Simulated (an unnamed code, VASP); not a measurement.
# FeNi (Tetrataenite) in two plane-wave programs

Aim: how closely do two programs agree when they are given the same cell, functional and k mesh? The cell comes out of the VASP series on this material, whose earlier steps may have relaxed, scaled or displaced it; both programs get it as it stands.

Program: the unnamed code. Level of theory: plane waves, with VASP 6.6.1 beside it; relaxation of cell and atoms at PBEsol. Results are calculated unless marked as measured.

### Step 1. The structure

It takes space group P4/mmm (No. 123, tetragonal). Conventional cell: a = 2.467 Å, b = 2.467 Å, c = 3.533 Å, α = 90.00°, β = 90.00°, γ = 90.00°. Ni has 4 Ni at 2.47 Å and 8 Fe at 2.48 Å nearest. Nearest to Fe lie 4 Fe at 2.47 Å and 8 Ni at 2.48 Å. Farther neighbours are not listed.

### Step 2. VASP: relaxation of cell and atoms, PBEsol

The relaxed volume is the usual yardstick between codes: its relative difference is about their pressure difference at one cell divided by the bulk modulus.

Lines of VASP's logs that name or quote its potential files are left out.

INCAR reads:

```
SYSTEM = FeNi
PREC = Accurate
ENCUT = 450
EDIFF = 1E-06
NELM = 100
ISMEAR = 1
SIGMA = 0.15
LREAL = .FALSE.
ALGO = Normal
GGA = PS
NBANDS = 19
ISPIN = 2
MAGMOM = 1 3
LASPH = .TRUE.
LMAXMIX = 4
LORBIT = 11
LWAVE = .FALSE.
LCHARG = .FALSE.
KPAR = 4
IBRION = 2
NSW = 50
ISIF = 3
EDIFFG = -0.006
```

POSCAR reads:

```
FeNi
1.0
    2.4673595699      0.0000000000      0.0000000000
    0.0000000000      2.4673595699      0.0000000000
    0.0000000000      0.0000000000      3.5330452222
Ni Fe
1 1
Direct
    0.5000000000      0.5000000000      0.5000000000
    0.0000000000      0.0000000000      0.0000000000
```

KPOINTS reads:

```
Automatic mesh
0
Gamma
18 18 12
0 0 0
```

Potentials, in the order of the species: Ni and Fe (PBE family, release 64).

On the command line:

```console
$ mpirun -np 4 vasp_std
```

Numbers of over 12 decimals in the logs are rounded to 6 here.

What it wrote:

```text
[banner, memory and clock lines left out]
running    4 mpi-ranks, on    1 nodes
 distrk:  each k-point on    1 cores,    4 groups
 distr:  one band on    1 cores,    1 groups

 POSCAR found type information on POSCAR NiFe
 POSCAR found :  2 types and       2 ions
|                                                                             |
|               ----> ADVICE to this user running VASP <----                  |
|                                                                             |
|     You enforced a specific xc type in the INCAR file but a different       |
|     [... a line on the potential file left out ...]
|     I HOPE YOU KNOW WHAT YOU ARE DOING!                                     |
|                                                                             |

 LDA part: xc-table for (Slater+PW92), standard interpolation
 POSCAR, INCAR and KPOINTS ok, starting setup
 FFT: planning ... GRIDC
 FFT: planning ... GRID_SOFT
 FFT: planning ... GRID
 WAVECAR not read
 entering main loop
       N       E                     dE             d eps       ncg     rms          rms(c)
DAV:   1     0.749468719760E+02    0.74947E+02   -0.78057E+03 32348   0.119E+03
DAV:   2    -0.139895421266E+02   -0.88936E+02   -0.80095E+02 29455   0.211E+02
DAV:   3    -0.174968423201E+02   -0.35073E+01   -0.33949E+01 32043   0.526E+01
DAV:   4    -0.175322697011E+02   -0.35427E-01   -0.35409E-01 34404   0.480E+00
DAV:   5    -0.175331163758E+02   -0.84667E-03   -0.84663E-03 33152   0.719E-01    0.167E+01
DAV:   6    -0.156905311224E+02    0.18426E+01   -0.93841E+00 31894   0.647E+01    0.990E+00
DAV:   7    -0.165818506549E+02   -0.89132E+00   -0.54295E+00 37551   0.611E+01    0.195E+01
DAV:   8    -0.151837252660E+02    0.13981E+01   -0.27345E+00 38008   0.433E+01    0.393E+00
DAV:   9    -0.151740263579E+02    0.96989E-02   -0.88299E-02 39506   0.423E+00    0.183E+00
DAV:  10    -0.151626099564E+02    0.11416E-01   -0.81567E-03 47173   0.182E+00    0.639E-01
DAV:  11    -0.151613326909E+02    0.12773E-02   -0.93779E-04 42747   0.495E-01    0.203E-01
DAV:  12    -0.151613822302E+02   -0.49539E-04   -0.22059E-04 41230   0.241E-01    0.759E-02
DAV:  13    -0.151613882229E+02   -0.59927E-05   -0.18141E-05 36654   0.778E-02    0.320E-02
DAV:  14    -0.151613910325E+02   -0.28096E-05   -0.22632E-06 27824   0.243E-02    0.143E-02
DAV:  15    -0.151613908850E+02    0.14752E-06   -0.46124E-07 17229   0.114E-02
   1 F= -.15161391E+02 E0= -.15161583E+02  d E =-.151614E+02  mag=     3.1598
 curvature:   0.00 expect dE= 0.000E+00 dE for cont linesearch  0.000E+00
 trial: gam= 0.00000 g(F)=  0.000E+00 g(S)=  0.494E-05 ort = 0.000E+00 (trialstep = 0.100E+01)
 search vector abs. value=  0.494E-05
 bond charge predicted
       N       E                     dE             d eps       ncg     rms          rms(c)
DAV:   1    -0.151614479682E+02   -0.56936E-04   -0.55520E-04 32629   0.371E-01    0.746E-02
DAV:   2    -0.151615696140E+02   -0.12165E-03   -0.74561E-04 36858   0.729E-01    0.168E-01
DAV:   3    -0.151614015145E+02    0.16810E-03   -0.56106E-04 37920   0.676E-01    0.535E-02
DAV:   4    -0.151613899200E+02    0.11594E-04   -0.20552E-05 40497   0.117E-01    0.144E-02
DAV:   5    -0.151613889005E+02    0.10196E-05   -0.13416E-06 19715   0.168E-02    0.555E-03
DAV:   6    -0.151613884218E+02    0.47863E-06   -0.86681E-07 15731   0.968E-03
   2 F= -.15161388E+02 E0= -.15161579E+02  d E =0.246315E-05  mag=     3.1604
 trial-energy change:    0.000002  1 .order   -0.000001   -0.000005    0.000003
 step:   0.6552(harm=  0.6552)  dis= 0.00000  next Energy=   -15.161393 (dE=-0.162E-05)
 reached required accuracy - stopping structural energy minimisation
```

OUTCAR, selected parts (step 2):

```text
ion  position               nearest neighbor table
   1  0.500  0.500  0.500-   2 2.48   2 2.48   2 2.48   2 2.48   2 2.48   2 2.48   2 2.48   2 2.48

  LATTYP: Found a simple tetragonal cell.
 ALAT       =     2.4673595699
 C/A-ratio  =     1.4319133965

 Subroutine GETGRP returns: Found 16 space group operations
 (whereof 16 operations were pure point group operations)

The static configuration has the point symmetry D_4h.

 Found    385 irreducible k-points:

   k-points           NKPTS =    385   k-points in BZ     NKDIM =    385   number of bands    NBANDS=     19

   dimension x,y,z NGX =    18 NGY =   18 NGZ =   24
   dimension x,y,z NGXF=    36 NGYF=   36 NGZF=   48

   ENCUT  =  450.0 eV  33.07 Ry    5.75 a.u.   4.27  4.27  6.11*2*pi/ulx,y,z

   NELECT =      18.0000    total number of electrons

 k-points in reciprocal lattice and weights: Automatic mesh
   0.00000000  0.00000000  0.00000000       0.000
   0.05555556  0.00000000  0.00000000       0.001
   0.11111111  0.00000000  0.00000000       0.001
   0.16666667  0.00000000  0.00000000       0.001
   0.22222222  0.00000000  0.00000000       0.001
   0.27777778  0.00000000  0.00000000       0.001
   0.33333333  0.00000000  0.00000000       0.001
   0.38888889  0.00000000  0.00000000       0.001
   0.44444444  0.00000000  0.00000000       0.001
[...]
0.50000000  0.44444444  0.50000000       0.001
   0.50000000  0.50000000  0.50000000       0.000

 average (electrostatic) potential at core
       1 -83.2677       2 -41.1266

 E-fermi :   7.9174

 spin component 1
 k-point     1 :       0.0000    0.0000    0.0000
  band No.  band energies     occupation
    ...
      7       6.3643      1.00000
      8       6.5818      1.00000
      9       7.3614      1.00000
     10       7.5936      1.00463
     11       7.5936      1.00463
     12      10.1734     -0.00000
     13      17.4431      0.00000
     14      23.0755      0.00000
     15      23.0755      0.00000
     16      28.1447      0.00000
    ...

 k-point     2 :       0.0556    0.0000    0.0000
  band No.  band energies     occupation
    ...
      7       6.3671      1.00000
      8       6.5607      1.00000
      9       7.3204      1.00000
     10       7.3697      1.00000
     11       7.5790      1.00321
     12      10.4774     -0.00000
     13      17.4566      0.00000
     14      22.2742      0.00000
     15      23.2053      0.00000
     16      28.6013      0.00000
    ...

 k-point     3 :       0.1111    0.0000    0.0000
  band No.  band energies     occupation
    ...
      7       6.3826      1.00000
      8       6.5003      1.00000
      9       6.8871      1.00000
     10       7.2045      1.00000
     11       7.5355      1.00094
     12      11.2006      0.00000
     13      17.4890      0.00000
     14      20.6027      0.00000
     15      23.5877      0.00000
     16      29.2115      0.00000
    ...

 k-point     4 :       0.1667    0.0000    0.0000
  band No.  band energies     occupation
    ...
      7       6.3584      1.00000
      8       6.4095      1.00000
      9       6.4346      1.00000
     10       7.0317      1.00000
     11       7.4637      1.00008
     12      12.1320      0.00000
     13      17.4384      0.00000
     14      18.8502      0.00000
     15      24.2046      0.00000
     16      29.0786      0.00000
    ...

 k-point     5 :       0.2222    0.0000    0.0000
  band No.  band energies     occupation
    ...
      7       5.8689      1.00000
      8       6.3011      1.00000
      9       6.5661      1.00000
     10       6.8266      1.00000
     11       7.3646      1.00000
     12      13.1880      0.00000
     13      16.4240      0.00000
     14      18.1404      0.00000
     15      25.0308      0.00000
     16      27.5597      0.00000
    ...

 k-point     6 :       0.2778    0.0000    0.0000
  band No.  band energies     occupation
    ...
      7       5.7836      1.00000
      8       6.1898      1.00000
      9       6.6150      1.00000
     10       6.8125      1.00000
     11       7.2400      1.00000
     12      14.3377      0.00000
     13      14.7112      0.00000
     14      18.3176      0.00000
     15      25.9423      0.00000
     16      26.0392      0.00000
    ...

  Total       -0.0104723     -0.0104723     -0.0045041      0.0000000      0.0000000     -0.0000000
  in kB       -0.7797377     -0.7797377     -0.3353590      0.0000000      0.0000000     -0.0000000
  external PRESSURE =      -0.6316114 kB  Pullay stress =       0.0000000 kB

  energy-cutoff  :      450.00
  volume of cell :       21.52
      direct lattice vectors                 reciprocal lattice vectors
     2.467486679  0.000000000 -0.000000000     0.405270678 -0.000000000 -0.000000000
     0.000000000  2.467486679 -0.000000000     0.000000000  0.405270678  0.000000000
     0.000000000  0.000000000  3.534236884     0.000000000  0.000000000  0.282946512

 POSITION                                       TOTAL-FORCE (eV/Angst)
 -----------------------------------------------------------------------------------
      1.23374      1.23374      1.76712        -0.000000      0.000000      0.000000
      0.00000      0.00000      0.00000         0.000000      0.000000      0.000000
 -----------------------------------------------------------------------------------
    total drift:                                0.000000     -0.000000     -0.000000

  FREE ENERGIE OF THE ION-ELECTRON SYSTEM (eV)
  ---------------------------------------------------
  free  energy   TOTEN  =       -15.1613884218 eV

  energy  without entropy=      -15.1619607353  energy(sigma->0) =      -15.16157919

 reached required accuracy - stopping structural energy minimisation

 total charge
# of ion       s       p       d       tot
------------------------------------------
    1        0.538   0.578   8.330   9.446
    2        0.495   0.544   6.231   7.270
--------------------------------------------------
tot          1.033   1.122  14.561  16.716

 magnetization (x)
# of ion       s       p       d       tot
------------------------------------------
    1       -0.027  -0.061   0.704   0.615
    2       -0.001  -0.020   2.553   2.532
--------------------------------------------------
tot         -0.028  -0.081   3.257   3.147

[... 6 further parts left out ...]
```

CONTCAR:

```
FeNi
   1.00000000000000
     2.4674866787698186    0.0000000000000000   -0.0000000000000000
     0.0000000000000000    2.4674866787698186   -0.0000000000000000
     0.0000000000000000    0.0000000000000000    3.5342368844241245
  Ni              Fe
     1     1
Direct
     0.5000000000000000    0.5000000000000000    0.5000000000000000
     0.0000000000000000    0.0000000000000000    0.0000000000000000
```

The magnetic state follows from one typed start and may not be the lowest. The run keeps the 16 symmetry operations of its start, so it cannot find a distortion of lower symmetry.

(Part 1 of 2 ends here.)

[Lines on the potential files, build, host, timing and source positions are cut from VASP's logs without a mark.]

[Logs are printed without paths, hosts, clocks, repeated set-up lines and the standing remarks that a program may print on its own settings, such as how far it seeks lower states.]

[Hosts, paths, dates, database ids (printed as entryN), source tags and the programs' standing remarks are cut or masked in the printed files.]
